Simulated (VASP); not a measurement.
# CaPb3Se4 (P1) in VASP: single point with PBEsol

Aim: the single point of CaPb3Se4 with PBEsol.

Everything below comes from runs of VASP 6.6.1. Logs are shortened: lines on timing, memory, paths and dates and some standing lists are left out, and cuts for length are marked.

### Step 1. The cell of the first run

The typed cell holds 16 atoms: a = 8.940 Å, b = 8.951 Å, c = 8.951 Å, α = 60.09°, β = 60.04°, γ = 60.04°.

### Step 2. Single point, PBEsol

Input file INCAR:

```
PREC = Accurate
ENCUT = 520
EDIFF = 1E-7
ISMEAR = -1
SIGMA = 0.2241
LREAL = Auto
LASPH = True
NELM = 60
ALGO = Normal
ISIF = 2
LWAVE = False
LCHARG = False
GGA = PS
NBANDS = 90
```

Input file KPOINTS:

```
Automatic mesh
0
Gamma
  2 2 2
  0.5 0.5 0.5
```

Input file POSCAR:

```
CaPb3Se4
1.0
    0.0000000000      0.0000000000      8.9398105178
   -4.4814753951     -6.3289264927      4.4699052589
    4.4814753951     -6.3289264927      4.4699052589
Ca Pb Se
2 6 8
Direct
    0.0054039487      0.5137774308      0.4796513927
    0.4812428053      0.5162235054      0.5060953677
    0.0091719786     -0.0102148418      0.4947922821
    0.5093679928     -0.0080248221      0.5000893142
    0.5000942686      0.4940491547      0.0014734278
   -0.0060471854      0.5036199640      0.0013233314
   -0.0048821169      0.0030445560      0.0006723461
    0.5066661145     -0.0014505436     -0.0078053705
    0.2222978713      0.2698582656      0.2795909979
    0.7444793492      0.2595760852      0.2431832696
    0.7639690543      0.7446221006      0.7387512662
    0.2604492567      0.7442084139      0.7641917881
    0.2321726622      0.2770775719      0.7329580175
    0.7444142678      0.2637866400      0.7502181849
    0.2397232584      0.7380892728      0.2640889018
    0.7615646209      0.7373452417      0.2590583359
```

Potentials or basis: VASP PAW PBE potentials, release 64 (Ca_sv, Pb_d, Se).

Run with:

```bash
cat potpaw_PBE.64/Ca_sv/POTCAR potpaw_PBE.64/Pb_d/POTCAR potpaw_PBE.64/Se/POTCAR > POTCAR
mpirun -np 1 vasp_std > vasp.out
```

OUTCAR:

```text
PREC = Accurate
   ENCUT = 520
   EDIFF = 1E-7
   ISMEAR = -1
   LREAL = Auto
   LASPH = True
   NELM = 60
   ISIF = 2
   GGA = PS

 ion  position               nearest neighbor table
   1  0.005  0.514  0.480-   9 2.82  15 2.91  16 2.94
   2  0.481  0.516  0.506-
   3  0.009  0.990  0.495-  15 3.06  11 3.10   9 3.15  10 3.27  12 3.30  14 3.35
   4  0.509  0.992  0.500-  11 3.12  16 3.14  12 3.15  10 3.19   9 3.23  13 3.29
   5  0.500  0.494  0.001-  12 3.02  14 3.05  10 3.08   9 3.20  15 3.21  11 3.26
   6  0.994  0.504  0.001-  16 3.11  11 3.12  10 3.12  13 3.14  12 3.21   9 3.22
   7  0.995  0.003  0.001-  12 3.14  10 3.16  16 3.16  14 3.17  15 3.22  13 3.24
   8  0.507  0.999  0.992-  14 3.19  11 3.21  16 3.30  15 3.34  13 3.38
   9  0.222  0.270  0.280-   1 2.82   3 3.15   5 3.20   6 3.22   4 3.23
  10  0.744  0.260  0.243-   5 3.08   6 3.12   7 3.16   4 3.19   3 3.27
  11  0.764  0.745  0.739-   3 3.10   6 3.12   4 3.12   8 3.21   5 3.26
  12  0.260  0.744  0.764-   5 3.02   7 3.14   4 3.15   6 3.21   3 3.30
  13  0.232  0.277  0.733-   6 3.14   7 3.24   4 3.29   8 3.38
  14  0.744  0.264  0.750-   5 3.05   7 3.17   8 3.19   3 3.35
  15  0.240  0.738  0.264-   1 2.91   3 3.06   5 3.21   7 3.22   8 3.34
  16  0.762  0.737  0.259-   1 2.94   6 3.11   4 3.14   7 3.16   8 3.30

  LATTYP: Found a body centered orthorhombic cell.
 ALAT       =     8.9398105178
 B/A-ratio  =     1.0025884522
 C/A-ratio  =     1.4158972341

  Lattice vectors:

 A1 = (   4.4814753951,   6.3289264927,  -4.4699052589)
 A2 = (  -4.4814753951,   6.3289264927,   4.4699052589)
 A3 = (   4.4814753951,  -6.3289264927,   4.4699052589)

Analysis of symmetry for initial positions (statically):
=====================================================================
 Subroutine PRICEL returns:
 Original cell was already a primitive cell.

 Routine SETGRP: Setting up the symmetry group for a
 body centered orthorhombic supercell.

 Subroutine GETGRP returns: Found  1 space group operations
 (whereof  1 operations were pure point group operations)
 out of a pool of  8 trial point group operations.

The static configuration has the point symmetry C_1 .

Analysis of symmetry for dynamics (positions and initial velocities):
=====================================================================
 Subroutine PRICEL returns:
 Original cell was already a primitive cell.

 Routine SETGRP: Setting up the symmetry group for a
 body centered orthorhombic supercell.

 Subroutine GETGRP returns: Found  1 space group operations
 (whereof  1 operations were pure point group operations)
 out of a pool of  8 trial point group operations.

The dynamic configuration has the point symmetry C_1 .

 Subroutine INISYM returns: Found  1 space group operations
 (whereof  1 operations are pure point group operations),
 and found     1 'primitive' translations

----------------------------------------------------------------------------------------

                                     Primitive cell

  volume of cell :     507.1184

  direct lattice vectors                    reciprocal lattice vectors
     0.000000000  0.000000000  8.939810518     0.000000000  0.079002340  0.111859194
    -4.481475395 -6.328926493  4.469905259    -0.111570399 -0.079002340  0.000000000
     4.481475395 -6.328926493  4.469905259     0.111570399 -0.079002340  0.000000000

  length of vectors
     8.939810518  8.950920919  8.950920919     0.136944693  0.136708901  0.136708901

  position of ions in fractional coordinates (direct lattice)
     0.005403949  0.513777431  0.479651393
     0.481242805  0.516223505  0.506095368
     0.009171979  0.989785158  0.494792282
     0.509367993  0.991975178  0.500089314
     0.500094269  0.494049155  0.001473428
     0.993952815  0.503619964  0.001323331
[... 8 lines left out ...]
     0.239723258  0.738089273  0.264088902
     0.761564621  0.737345242  0.259058336

  ion indices of the primitive-cell ions
   primitive index   ion index
                 1           1
                 2           2
                 3           3
                 4           4
                 5           5
                 6           6
[... 8 lines left out ...]
                15          15
                16          16

----------------------------------------------------------------------------------------

 KPOINTS: Automatic mesh

Automatic generation of k-mesh.
 Grid dimensions read from file:
 generate k-points for:    2    2    2

 Generating k-lattice:

  Cartesian coordinates                     Fractional coordinates (reciprocal lattice)
     0.000000000  0.039501170  0.055929597     0.500000000  0.000000000  0.000000000
    -0.055785200 -0.039501170  0.000000000     0.000000000  0.500000000  0.000000000
     0.055785200 -0.039501170  0.000000000     0.000000000  0.000000000  0.500000000

  Length of vectors
     0.068472347  0.068354451  0.068354451

  Shift w.r.t. Gamma in fractional coordinates (k-lattice)
     0.500000000  0.500000000  0.500000000

 Subroutine IBZKPT returns following result:
 ===========================================

 Found      8 irreducible k-points:

 Following reciprocal coordinates:
            Coordinates               Weight
  0.250000  0.250000  0.250000      2.000000
  0.250000  0.000000  0.000000      2.000000
 -0.250000  0.250000  0.250000      2.000000
 -0.250000  0.500000  0.500000      2.000000
  0.250000 -0.250000  0.250000      2.000000
  0.250000  0.500000  0.000000      2.000000
 -0.250000 -0.250000  0.250000      2.000000
 -0.250000  0.000000  0.500000      2.000000
   k-points           NKPTS =      8   k-points in BZ     NKDIM =      8   number of bands    NBANDS=     90
   number of dos      NEDOS =    301   number of ions     NIONS =     16
   total plane-waves  NPLWV = 343000
   dimension x,y,z NGX =    70 NGY =   70 NGZ =   70
   dimension x,y,z NGXF=   140 NGYF=  140 NGZF=  140
   ions per type =               2   6   8
   NGX,Y,Z   is equivalent  to a cutoff of  13.02, 13.00, 13.00 a.u.
   NGXF,Y,Z  is equivalent  to a cutoff of  26.03, 26.00, 26.00 a.u.
 SYSTEM =  unknown system
   PREC   = accura    normal or accurate (medium, high low for compatibility)
   ISTART =      0    job   : 0-new  1-cont  2-samecut
   ICHARG =      2    charge: 1-file 2-atom 10-const
   ISPIN  =      1    spin polarized calculation?
   LNONCOLLINEAR =      F non collinear calculations
   LSORBIT =      F    spin-orbit coupling
   LASPH  =      T    aspherical Exc in radial PAW
   ENCUT  =  520.0 eV  38.22 Ry    6.18 a.u.  16.62 16.64 16.64*2*pi/ulx,y,z
   NELM   =     60;   NELMIN=  2; NELMDL= -5     # of ELM steps
   EDIFF  = 0.1E-06   stopping-criterion for ELM
   LREAL  =      T    real-space projection
   EDIFFG = 0.1E-05   stopping-criterion for IOM
   NSW    =      0    number of steps for IOM
   IBRION =     -1    ionic relax: 0-MD 1-quasi-New 2-CG
   NFREE  =      0    steps in history (QN), initial steepest desc. (CG)
   ISIF   =      2    stress and relaxation
   ISYM   =      2    0-nonsym 1-usesym 2-fastsym
   POTIM  = 0.5000    time-step for ionic-motion
   TEBEG  =    0.0;   TEEND  =   0.0 temperature during run
   PSTRESS=    0.0 pullay stress
   NELECT =     152.0000    total number of electrons
   NUPDOWN=      -1.0000    fix difference up-down
   EMIN   =  10.00;   EMAX   =-10.00  energy-range for DOS
   EFERMI =   0.00;   METHOD = LEGACY
   ISMEAR =    -1;   SIGMA  =   0.22  broadening in eV -4-tet -1-fermi 0-gaus
   EFERMI_NEDOS =   21; number of points for ismear=-14 and -15
   IALGO  =     38    algorithm
   IMIX   =      4    mixing-type and parameters
     AMIX     =   0.40;   BMIX     =  1.00
     AMIX_MAG =   1.60;   BMIX_MAG =  1.00
  volume/ion in A,a.u.               =      31.69       213.89
  Fermi-wavevector in a.u.,A,eV,Ry     =   1.095602  2.070388 16.331674  1.200344
  Thomas-Fermi vector in A             =   2.231929
   LORBIT       =      0    0 simple, 1 ext, 2 COOP (PROOUT), +10 PAW based schemes
   GGA     = PS    functional components
   LHFCALC =     F    Hartree Fock is set to
   AEXX    =    0.0000 exact exchange contribution
   IVDW    =     0    specifies the selected vdW correction
   LEPSILON=     F    determine dielectric tensor
   LRPA    =     F    only Hartree local field effects (RPA)
 non-spin polarized calculation
  energy-cutoff  :      520.00
  volume of cell :      507.12
 maximum number of plane-waves:     13668
 NGX is ok and might be reduce to    70
   NGX = 33   NGY = 33   NGZ = 33

 number of electron     152.0000004 magnetization

 Free energy of the ion-electron system (eV)
  ---------------------------------------------------
  ext. energy  EPLUGINS =         0.00000000
  ---------------------------------------------------
  free energy    TOTEN  =       -72.07153344 eV

  energy without entropy =      -71.94395061  energy(sigma->0) =      -72.00774202

 E-fermi :   3.6813     XC(G=0):  -9.0710

 val. band max:        2.7288464506   @ k =  -0.2500   0.0000   0.5000
 cond. band min:       4.4171159585   @ k =   0.2500   0.2500   0.2500
 fundamental gap:      1.6882695079
 Fermi energy:         3.6813474365

 k-point     1 :       0.2500    0.2500    0.2500
  band No.  band energies     occupation
      1     -37.6406      2.00000
      2     -36.9808      2.00000
      3     -18.7133      2.00000
      4     -18.7033      2.00000
      5     -18.6913      2.00000
      6     -18.0974      2.00000
[... 80 lines left out ...]
     87       5.9976      0.00006
     88       6.1373      0.00003

 k-point     2 :       0.2500    0.0000    0.0000
  band No.  band energies     occupation
      1     -37.6406      2.00000
      2     -36.9808      2.00000
      3     -18.7133      2.00000
      4     -18.7033      2.00000
      5     -18.6912      2.00000
      6     -18.0974      2.00000
[... 535 lines left out ...]
     87       6.1772      0.00003
     88       6.2181      0.00002

 k-point     8 :      -0.2500    0.0000    0.5000
  band No.  band energies     occupation
      1     -37.6406      2.00000
      2     -36.9808      2.00000
      3     -18.7133      2.00000
      4     -18.7033      2.00000
      5     -18.6913      2.00000
      6     -18.0974      2.00000
[... 80 lines left out ...]
     87       6.1145      0.00004
     88       6.2644      0.00002
 [bands above 88 left out]

------------------------ aborting loop because EDIFF is reached ----------------------------------------

  FORCE on cell =-STRESS in cart. coord.  units (eV):
  Direction    XX          YY          ZZ          XY          YZ          ZX
  --------------------------------------------------------------------------------------
  -------------------------------------------------------------------------------------
  Total      -15.8641576    -15.1097327    -16.0348142      0.0148311      0.0317978      0.1997309
  in kB      -50.1208260    -47.7373147    -50.6599944      0.0468571      0.1004612      0.6310250
  external PRESSURE =     -49.5060450 kB  Pullay stress =       0.0000000 kB

 VOLUME and BASIS-vectors are now :
 -----------------------------------------------------------------------------
  energy-cutoff  :      520.00
  volume of cell :      507.12
      direct lattice vectors                 reciprocal lattice vectors
     0.000000000  0.000000000  8.939810518     0.000000000  0.079002340  0.111859194
    -4.481475395 -6.328926493  4.469905259    -0.111570399 -0.079002340  0.000000000
     4.481475395 -6.328926493  4.469905259     0.111570399 -0.079002340  0.000000000

 POSITION                                       TOTAL-FORCE (eV/Angst)
 -----------------------------------------------------------------------------------
     -0.15294     -6.28734      4.48884         0.430666     -0.354273     -0.053918
     -0.04539     -6.47018      8.87189         0.189967      0.166119      0.074826
     -2.21830     -9.39578      6.71792        -0.122200     -0.159284     -0.034005
     -2.20437     -9.44317     11.22304        -0.129162     -0.198833     -0.084528
     -2.20747     -3.13613      6.68569         0.126348      0.074040     -0.016768
     -2.25103     -3.19575     11.14280         0.147365      0.178775      0.059099
[... 8 lines left out ...]
     -2.12422     -6.34271      6.62272        -0.315146     -0.179314      0.425043
     -2.14343     -6.30616     11.26207        -0.293022     -0.207735     -0.468278
 -----------------------------------------------------------------------------------
    total drift:                               -0.009957     -0.021002     -0.030808

  FREE ENERGIE OF THE ION-ELECTRON SYSTEM (eV)
  ---------------------------------------------------
  free  energy   TOTEN  =       -72.0715334371 eV

  energy  without entropy=      -71.9439506113  energy(sigma->0) =      -72.00774202
```

Wall time 30 min (1 thread of Intel Xeon 8259CL, shared host); peak memory 0.81 GiB.

What came out:

* Free energy: -72.0715 eV
* Pressure: -5.0 GPa
* Largest force: 0.916 eV/Å
* Band gap on the k mesh: 1.69 eV (least direct gap 1.79 eV)

Forces in eV/Å, atoms in the order of the input:
```
Ca   0.431 -0.354 -0.054
Ca   0.190  0.166  0.075
Pb  -0.122 -0.159 -0.034
Pb  -0.129 -0.199 -0.085
Pb   0.126  0.074 -0.017
Pb   0.147  0.179  0.059
Pb  -0.194 -0.082  0.026
Pb  -0.224  0.058  0.053
Se  -0.093  0.907  0.082
Se   0.260 -0.121  0.221
Se  -0.003 -0.441 -0.091
Se  -0.327  0.240 -0.319
Se   0.356  0.039  0.418
Se   0.189  0.081 -0.292
Se  -0.315 -0.179  0.425
Se  -0.293 -0.208 -0.468
```

Caveat: the cell stands under tension; the atoms stand as in a frame of molecular dynamics; the PAW data sets were made with another functional, which shifts forces and pressure a little; spin-orbit coupling is left out, which moves the levels of the heavy elements; a shifted mesh leaves out Γ, where band edges can lie. A k mesh can miss the band edges.
